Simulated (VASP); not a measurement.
# K2WO4 (C2/m) in VASP: single point with PBEsol

Aim: the single point of K2WO4 with PBEsol.

All numbers are computed with VASP 6.6.1; they aren't measurements. Logs are shortened: lines on timing, memory, paths and dates and some standing lists are left out, and cuts for length are marked.

### Step 1. The cell of the first run

Symmetry: C2/m, No. 12, monoclinic system. The conventional cell has a = 12.321 Å, b = 6.101 Å, c = 7.518 Å, α = 90.00°, β = 115.96°, γ = 90.00°. Within 3.5 Å of K (site symmetry m) lie 8 O at 2.65 to 3.23 Å and 1 W at 3.50 Å. K (site symmetry m) has 8 O at 2.67 to 3.22 Å and 1 K at 3.42 Å within 3.5 Å. Within 2.4 Å of W (site symmetry m) lie 4 O at 1.78 to 1.79 Å. O (site symmetry m) has 1 W at 1.79 Å within 2.4 Å. Within 2.4 Å of O (site symmetry m) lie 1 W at 1.79 Å. Within 2.4 Å of O (site symmetry 1) lie 1 W at 1.78 Å.

### Step 2. Single point, PBEsol

File INCAR:

```
SYSTEM = K2WO4
PREC = Accurate ; ENCUT = 520
EDIFF = 1E-7 ; ISMEAR = 0
SIGMA = 0.01 ; LREAL = .FALSE.
LASPH = .TRUE. ; NELM = 80
ALGO = Normal ; ISIF = 2
LWAVE = .FALSE. ; LCHARG = .TRUE.
GGA = PS ; LELF = .TRUE.
LVHAR = .TRUE. ; NBANDS = 69
```

File KPOINTS:

```
regular mesh
0
G
  4 4 4
  0 0 0
```

File POSCAR:

```
K2WO4
1.0
    6.1603135555     -3.0503656356      0.0000077743
    6.1603135555      3.0503656356      0.0000077743
   -3.2908034503      0.0000000000      6.7599691631
K W O
4 2 8
Direct
    0.8439601789      0.8439601789      0.2516956220
    0.1560398211      0.1560398211      0.7483043780
    0.5086810695      0.5086810695      0.2335855073
    0.4913189305      0.4913189305      0.7664144927
    0.1756660267      0.1756660267      0.2263601953
    0.8243339733      0.8243339733      0.7736398047
    0.3339568459      0.3339568459      0.3853403918
    0.6660431541      0.6660431541      0.6146596082
    0.0875304758      0.0875304758      0.3620879416
    0.9124695242      0.9124695242      0.6379120584
    0.9034393058      0.3808311412      0.0745089267
    0.6191688588      0.0965606942      0.9254910733
    0.0965606942      0.6191688588      0.9254910733
    0.3808311412      0.9034393058      0.0745089267
```

Potentials or basis: VASP PAW PBE potentials, release 64 (K_sv, W_sv, O).

Run with:

```bash
$ cat potpaw_PBE.64/K_sv/POTCAR potpaw_PBE.64/W_sv/POTCAR potpaw_PBE.64/O/POTCAR > POTCAR
$ mpirun -np 1 vasp_std > vasp.out
```

OUTCAR:

```text
SYSTEM = K2WO4
   PREC = Accurate
   ENCUT = 520
   EDIFF = 1E-7
   ISMEAR = 0
   LREAL = .FALSE.
   LASPH = .TRUE.
   NELM = 80
   ISIF = 2
   GGA = PS

 ion  position               nearest neighbor table
   1  0.844  0.844  0.252-  10 2.65   9 2.74  11 2.76  14 2.76   6 3.50   5 3.65   5 3.65   3 3.70
                             3 3.70
   2  0.156  0.156  0.748-   9 2.65  10 2.74  12 2.76  13 2.76   5 3.50   6 3.65   6 3.65   4 3.70
                             4 3.70
   3  0.509  0.509  0.234-   8 2.67  12 2.76  13 2.76   7 2.84   4 3.42   1 3.70   1 3.70
   4  0.491  0.491  0.766-   7 2.67  11 2.76  14 2.76   8 2.84   3 3.42   2 3.70   2 3.70
   5  0.176  0.176  0.226-  11 1.78  14 1.78   9 1.79   7 1.79   2 3.50   1 3.65   1 3.65
   6  0.824  0.824  0.774-  12 1.78  13 1.78  10 1.79   8 1.79   1 3.50   2 3.65   2 3.65
   7  0.334  0.334  0.385-   5 1.79   4 2.67   3 2.84
   8  0.666  0.666  0.615-   6 1.79   3 2.67   4 2.84
   9  0.088  0.088  0.362-   5 1.79   2 2.65   1 2.74
  10  0.912  0.912  0.638-   6 1.79   1 2.65   2 2.74
  11  0.903  0.381  0.075-   5 1.78   4 2.76   1 2.76
  12  0.619  0.097  0.925-   6 1.78   3 2.76   2 2.76
  13  0.097  0.619  0.925-   6 1.78   3 2.76   2 2.76
  14  0.381  0.903  0.075-   5 1.78   4 2.76   1 2.76

  LATTYP: Found a base centered monoclinic cell.
 ALAT       =    12.3206271110
 B/A-ratio  =     0.4951640218
 C/A-ratio  =     0.6102299301
 COS(beta)  =    -0.4376979370

  Lattice vectors:

 A1 = (   6.1603135555,  -3.0503656356,   0.0000077743)
 A2 = (   6.1603135555,   3.0503656356,   0.0000077743)
 A3 = (  -3.2908034503,   0.0000000000,   6.7599691631)

Analysis of symmetry for initial positions (statically):
=====================================================================
 Subroutine PRICEL returns:
 Original cell was already a primitive cell.

 Routine SETGRP: Setting up the symmetry group for a
 base centered monoclinic supercell.

 Subroutine GETGRP returns: Found  4 space group operations
 (whereof  4 operations were pure point group operations)
 out of a pool of  4 trial point group operations.

The static configuration has the point symmetry C_2h.

Analysis of symmetry for dynamics (positions and initial velocities):
=====================================================================
 Subroutine PRICEL returns:
 Original cell was already a primitive cell.

 Routine SETGRP: Setting up the symmetry group for a
 base centered monoclinic supercell.

 Subroutine GETGRP returns: Found  4 space group operations
 (whereof  4 operations were pure point group operations)
 out of a pool of  4 trial point group operations.

The dynamic configuration has the point symmetry C_2h.

 Subroutine INISYM returns: Found  4 space group operations
 (whereof  4 operations are pure point group operations),
 and found     1 'primitive' translations

----------------------------------------------------------------------------------------

                                     Primitive cell

  volume of cell :     254.0561

  direct lattice vectors                    reciprocal lattice vectors
     6.160313556 -3.050365636  0.000007774     0.081164650 -0.163914776  0.039511557
     6.160313556  3.050365636  0.000007774     0.081164650  0.163914776  0.039511557
    -3.290803450  0.000000000  6.759969163    -0.000000187  0.000000000  0.147929578

  length of vectors
     6.874168576  6.874168576  7.518415420     0.187128077  0.187128077  0.147929578

  position of ions in fractional coordinates (direct lattice)
     0.843960179  0.843960179  0.251695622
     0.156039821  0.156039821  0.748304378
     0.508681069  0.508681069  0.233585507
     0.491318931  0.491318931  0.766414493
     0.175666027  0.175666027  0.226360195
     0.824333973  0.824333973  0.773639805
     0.333956846  0.333956846  0.385340392
     0.666043154  0.666043154  0.614659608
     0.087530476  0.087530476  0.362087942
     0.912469524  0.912469524  0.637912058
     0.903439306  0.380831141  0.074508927
     0.619168859  0.096560694  0.925491073
     0.096560694  0.619168859  0.925491073
     0.380831141  0.903439306  0.074508927

  ion indices of the primitive-cell ions
   primitive index   ion index
                 1           1
                 2           2
                 3           3
                 4           4
                 5           5
                 6           6
                 7           7
                 8           8
                 9           9
                10          10
                11          11
                12          12
                13          13
                14          14

----------------------------------------------------------------------------------------

 KPOINTS: regular mesh

Automatic generation of k-mesh.
 Grid dimensions read from file:
 generate k-points for:    4    4    4

 Generating k-lattice:

  Cartesian coordinates                     Fractional coordinates (reciprocal lattice)
     0.020291162 -0.040978694  0.009877889     0.250000000 -0.000000000  0.000000000
     0.020291162  0.040978694  0.009877889    -0.000000000  0.250000000  0.000000000
    -0.000000047  0.000000000  0.036982395     0.000000000  0.000000000  0.250000000

  Length of vectors
     0.046782019  0.046782019  0.036982395

  Shift w.r.t. Gamma in fractional coordinates (k-lattice)
     0.000000000  0.000000000  0.000000000

 Subroutine IBZKPT returns following result:
 ===========================================

 Found     24 irreducible k-points:

 Following reciprocal coordinates:
            Coordinates               Weight
  0.000000  0.000000  0.000000      1.000000
  0.250000  0.000000  0.000000      4.000000
  0.500000  0.000000  0.000000      2.000000
  0.250000  0.250000  0.000000      2.000000
  0.500000  0.250000  0.000000      4.000000
 -0.250000  0.250000  0.000000      2.000000
[... 16 lines left out ...]
 -0.250000  0.250000  0.500000      2.000000
  0.500000  0.500000  0.500000      1.000000
   k-points           NKPTS =     24   k-points in BZ     NKDIM =     24   number of bands    NBANDS=     69
   number of dos      NEDOS =    301   number of ions     NIONS =     14
   total plane-waves  NPLWV = 163296
   dimension x,y,z NGX =    54 NGY =   54 NGZ =   56
   dimension x,y,z NGXF=   108 NGYF=  108 NGZF=  112
   ions per type =               4   2   8
   NGX,Y,Z   is equivalent  to a cutoff of  13.06, 13.06, 12.38 a.u.
   NGXF,Y,Z  is equivalent  to a cutoff of  26.12, 26.12, 24.77 a.u.
 SYSTEM =  K2WO4
   PREC   = accura    normal or accurate (medium, high low for compatibility)
   ISTART =      0    job   : 0-new  1-cont  2-samecut
   ICHARG =      2    charge: 1-file 2-atom 10-const
   ISPIN  =      1    spin polarized calculation?
   LNONCOLLINEAR =      F non collinear calculations
   LSORBIT =      F    spin-orbit coupling
   LASPH  =      T    aspherical Exc in radial PAW
   ENCUT  =  520.0 eV  38.22 Ry    6.18 a.u.  12.78 12.78 13.98*2*pi/ulx,y,z
   NELM   =     80;   NELMIN=  2; NELMDL= -5     # of ELM steps
   EDIFF  = 0.1E-06   stopping-criterion for ELM
   LREAL  =      F    real-space projection
   EDIFFG = 0.1E-05   stopping-criterion for IOM
   NSW    =      0    number of steps for IOM
   IBRION =     -1    ionic relax: 0-MD 1-quasi-New 2-CG
   NFREE  =      0    steps in history (QN), initial steepest desc. (CG)
   ISIF   =      2    stress and relaxation
   ISYM   =      2    0-nonsym 1-usesym 2-fastsym
   POTIM  = 0.5000    time-step for ionic-motion
   TEBEG  =    0.0;   TEEND  =   0.0 temperature during run
   PSTRESS=    0.0 pullay stress
   NELECT =     112.0000    total number of electrons
   NUPDOWN=      -1.0000    fix difference up-down
   EMIN   =  10.00;   EMAX   =-10.00  energy-range for DOS
   EFERMI =   0.00;   METHOD = LEGACY
   ISMEAR =     0;   SIGMA  =   0.01  broadening in eV -4-tet -1-fermi 0-gaus
   EFERMI_NEDOS =   21; number of points for ismear=-14 and -15
   IALGO  =     38    algorithm
   IMIX   =      4    mixing-type and parameters
     AMIX     =   0.40;   BMIX     =  1.00
     AMIX_MAG =   1.60;   BMIX_MAG =  1.00
  volume/ion in A,a.u.               =      18.15       122.46
  Fermi-wavevector in a.u.,A,eV,Ry     =   1.245960  2.354524 21.121923  1.552418
  Thomas-Fermi vector in A             =   2.380159
   LORBIT       =      0    0 simple, 1 ext, 2 COOP (PROOUT), +10 PAW based schemes
   GGA     = PS    functional components
   LHFCALC =     F    Hartree Fock is set to
   AEXX    =    0.0000 exact exchange contribution
   IVDW    =     0    specifies the selected vdW correction
   LEPSILON=     F    determine dielectric tensor
   LRPA    =     F    only Hartree local field effects (RPA)
 non-spin polarized calculation
 Gauss-broadening in eV      SIGMA  =   0.01
  energy-cutoff  :      520.00
  volume of cell :      254.06
 maximum number of plane-waves:      6874
 NGX is ok and might be reduce to    54
   NGX = 25   NGY = 25   NGZ = 27

 number of electron     112.0000004 magnetization

 Free energy of the ion-electron system (eV)
  ---------------------------------------------------
  ext. energy  EPLUGINS =         0.00000000
  ---------------------------------------------------
  free energy    TOTEN  =      -104.28379413 eV

  energy without entropy =     -104.28379413  energy(sigma->0) =     -104.28379413

 E-fermi :  -0.5597     XC(G=0):  -9.0298

 val. band max:       -0.6288668422   @ k =   0.5000   0.5000   0.5000
 cond. band min:       3.9369807518   @ k =   0.0000   0.0000   0.0000
 fundamental gap:      4.5658475940
 Fermi energy:        -0.5597209260

 k-point     1 :       0.0000    0.0000    0.0000
  band No.  band energies     occupation
      1     -73.5249      2.00000
      2     -73.5248      2.00000
      3     -38.0314      2.00000
      4     -38.0313      2.00000
      5     -38.0169      2.00000
      6     -38.0161      2.00000
[... 1693 lines left out ...]
     67       6.4650      0.00000
     68       6.7344      0.00000
 [bands above 68 left out]

------------------------ aborting loop because EDIFF is reached ----------------------------------------

  FORCE on cell =-STRESS in cart. coord.  units (eV):
  Direction    XX          YY          ZZ          XY          YZ          ZX
  --------------------------------------------------------------------------------------
  -------------------------------------------------------------------------------------
  Total        2.1270632      2.0501402      2.0241675      0.0000000      0.0000000     -0.0226578
  in kB       13.4140917     12.9289858     12.7651916      0.0000000      0.0000000     -0.1428890
  external PRESSURE =      13.0360897 kB  Pullay stress =       0.0000000 kB

 VOLUME and BASIS-vectors are now :
 -----------------------------------------------------------------------------
  energy-cutoff  :      520.00
  volume of cell :      254.06
      direct lattice vectors                 reciprocal lattice vectors
     6.160313556 -3.050365636  0.000007774     0.081164650 -0.163914776  0.039511557
     6.160313556  3.050365636  0.000007774     0.081164650  0.163914776  0.039511557
    -3.290803450  0.000000000  6.759969163    -0.000000187  0.000000000  0.147929578

 POSITION                                       TOTAL-FORCE (eV/Angst)
 -----------------------------------------------------------------------------------
      9.56984      0.00000      1.70147         0.004047      0.000000      0.003128
     -0.54001      0.00000      5.05852        -0.004047      0.000000     -0.003128
      5.49859      0.00000      1.57904        -0.004151      0.000000      0.001601
      3.53124      0.00000      5.18095         0.004151      0.000000     -0.001601
      1.41941      0.00000      1.53019        -0.017777      0.000000      0.024261
      7.61041      0.00000      5.22979         0.017777      0.000000     -0.024261
      2.84648      0.00000      2.60489         0.335840      0.000000      0.252632
      6.18335      0.00000      4.15509        -0.335840      0.000000     -0.252632
     -0.11313      0.00000      2.44770        -0.360788      0.000000      0.213644
      9.14295      0.00000      4.31228         0.360788      0.000000     -0.213644
      7.66631     -1.59415      0.50369         0.018942      0.347802     -0.249275
      1.36351     -1.59415      6.25630        -0.018942      0.347802      0.249275
      1.36351      1.59415      6.25630        -0.018942     -0.347802      0.249275
      7.66631      1.59415      0.50369         0.018942     -0.347802     -0.249275
 -----------------------------------------------------------------------------------
    total drift:                               -0.000000     -0.000000      0.000000

  FREE ENERGIE OF THE ION-ELECTRON SYSTEM (eV)
  ---------------------------------------------------
  free  energy   TOTEN  =      -104.2837941343 eV

  energy  without entropy=     -104.2837941343  energy(sigma->0) =     -104.28379413
```

Run time: 20 min. Hardware: 1 thread of Intel Xeon (Emerald Rapids), shared host; peak memory 0.61 GiB.

Results:

```yaml
Free_energy: -104.2838 eV
Pressure: 1.3 GPa
Largest_force: 0.428 eV/Å
Band_gap_on_the_k_mesh: 4.57 eV (least direct gap 4.76 eV)
```

Forces in eV/Å, atoms in the order of the input:
```
K    0.004  0.000  0.003
K   -0.004  0.000 -0.003
K   -0.004  0.000  0.002
K    0.004  0.000 -0.002
W   -0.018  0.000  0.024
W    0.018  0.000 -0.024
O    0.336  0.000  0.253
O   -0.336  0.000 -0.253
O   -0.361  0.000  0.214
O    0.361  0.000 -0.214
O    0.019  0.348 -0.249
O   -0.019  0.348  0.249
O   -0.019 -0.348  0.249
O    0.019 -0.348 -0.249
```

Levels at points of the mesh, in eV from the valence-band top:
| k point | band 54 | band 55 | band 56 | band 57 | band 58 | band 59 |
| --- | --- | --- | --- | --- | --- | --- |
| (0.00, 0.00, 0.00) | -0.30 | -0.27 | -0.20 | 4.57 | 5.05 | 5.18 |
| (0.50, 0.00, 0.00) | -0.44 | -0.26 | -0.17 | 5.21 | 5.32 | 5.37 |
| (0.50, 0.50, 0.00) | -0.33 | -0.23 | -0.18 | 5.27 | 5.28 | 5.45 |
| (0.00, 0.00, 0.50) | -0.31 | -0.26 | -0.17 | 4.91 | 5.15 | 5.25 |
| (0.50, 0.00, 0.50) | -0.40 | -0.32 | -0.20 | 5.27 | 5.36 | 5.37 |
| (0.50, 0.50, 0.50) | -0.32 | -0.31 | 0.00 | 5.27 | 5.29 | 5.38 |

Caveat: the PAW data sets were made with another functional, which shifts forces and pressure a little; spin-orbit coupling is left out, which moves the levels of the heavy elements. A k mesh can miss the band edges.
